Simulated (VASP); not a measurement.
Here is a VASP 6.6.1 calculation.

INCAR

```
PREC = Accurate ; ENCUT = 600
EDIFF = 1E-7 ; ISMEAR = 1
SIGMA = 0.1 ; LREAL = F
LASPH = T ; NELM = 80
ALGO = Normal ; ISIF = 3
LWAVE = F ; LCHARG = F
METAGGA = R2SCAN ; LMIXTAU = T
IBRION = 2 ; NSW = 90
EDIFFG = -0.005 ; KPAR = 8
```

File KPOINTS:

```
Automatic mesh
0
Gamma
  6 6 6
```

Contents of POSCAR:

```
Sb7Mo3                                  
1.0
   -4.8109986886      4.8109986886      4.8109986886
    4.8109986886     -4.8109986886      4.8109986886
    4.8109986886      4.8109986886     -4.8109986886
  Sb              Mo            
    14     6
Direct
     0.7500000000000000    0.2500000000000000    0.5000000000000000
     0.5000000000000000    0.2500000000000000    0.7500000000000000
     0.5000000000000000    0.7500000000000000    0.2500000000000000
     0.2500000000000000    0.5000000000000000    0.7500000000000000
     0.7500000000000000    0.5000000000000000    0.2500000000000000
     0.2500000000000000    0.7500000000000000    0.5000000000000000
     0.3207859975747971    0.3207859975747971    0.3207859975747971
     1.0000000000000000    0.0000000000000000    0.3207859975747971
     0.3207859975747971    0.0000000000000000    0.0000000000000000
     0.0000000000000000    0.3207859975747971    0.0000000000000000
     0.6792140024252029    0.0000000000000000    0.0000000000000000
     0.0000000000000000    0.6792140024252029    1.0000000000000000
     0.0000000000000000    1.0000000000000000    0.6792140024252029
     0.6792140024252029    0.6792140024252029    0.6792140024252029
     0.3415687145519033    0.3415687145519033    0.0000000000000000
     0.0000000000000000    0.3415687145519033    0.3415687145519033
     0.0000000000000000    0.6584312854480967    0.6584312854480967
     0.6584312854480967    0.0000000000000000    0.6584312854480967
     0.3415687145519033    0.0000000000000000    0.3415687145519033
     0.6584312854480967    0.6584312854480967    0.0000000000000000
```

Potentials or basis: VASP PAW PBE potentials, release 64 (Sb, Mo_sv).

Command:

```console
$ cat potpaw_PBE.64/Sb/POTCAR potpaw_PBE.64/Mo_sv/POTCAR > POTCAR
$ mpirun -np 8 vasp_std > vasp.out
```

Q: What does it give for the relaxed cell?

A: a = 8.334 Å, b = 8.334 Å, c = 8.334 Å, α = 109.47°, β = 109.47°, γ = 109.47°.

Q: What does it give for the space group after relaxing (to 0.05 Å)?

A: Im-3m (No. 229).

Final structure:
```yaml
crystal:
  lattice:
    - [-4.81165, 4.81165, 4.81165]
    - [4.81165, -4.81165, 4.81165]
    - [4.81165, 4.81165, -4.81165]
  atoms:
    - { symbol: Sb, position: [0.75000, 0.25000, 0.50000] }
    - { symbol: Sb, position: [0.50000, 0.25000, 0.75000] }
    - { symbol: Sb, position: [0.50000, 0.75000, 0.25000] }
    - { symbol: Sb, position: [0.25000, 0.50000, 0.75000] }
    - { symbol: Sb, position: [0.75000, 0.50000, 0.25000] }
    - { symbol: Sb, position: [0.25000, 0.75000, 0.50000] }
    - { symbol: Sb, position: [0.32082, 0.32082, 0.32082] }
    - { symbol: Sb, position: [0.00000, 0.00000, 0.32082] }
    - { symbol: Sb, position: [0.32082, 0.00000, 0.00000] }
    - { symbol: Sb, position: [0.00000, 0.32082, 0.00000] }
    - { symbol: Sb, position: [0.67918, 0.00000, 0.00000] }
    - { symbol: Sb, position: [0.00000, 0.67918, 0.00000] }
    - { symbol: Sb, position: [0.00000, 0.00000, 0.67918] }
    - { symbol: Sb, position: [0.67918, 0.67918, 0.67918] }
    - { symbol: Mo, position: [0.34154, 0.34154, 0.00000] }
    - { symbol: Mo, position: [0.00000, 0.34154, 0.34154] }
    - { symbol: Mo, position: [0.00000, 0.65846, 0.65846] }
    - { symbol: Mo, position: [0.65846, 0.00000, 0.65846] }
    - { symbol: Mo, position: [0.34154, 0.00000, 0.34154] }
    - { symbol: Mo, position: [0.65846, 0.65846, 0.00000] }
```

 The run has no spin-orbit coupling, so splittings on Sb are missing.

The r2SCAN cell relaxation behind this (20 atoms in its input) needed 13 min (wall time) on 8 MPI ranks of Intel Xeon Platinum 8559C (Emerald Rapids). The host was shared with other jobs, which can slow a run.
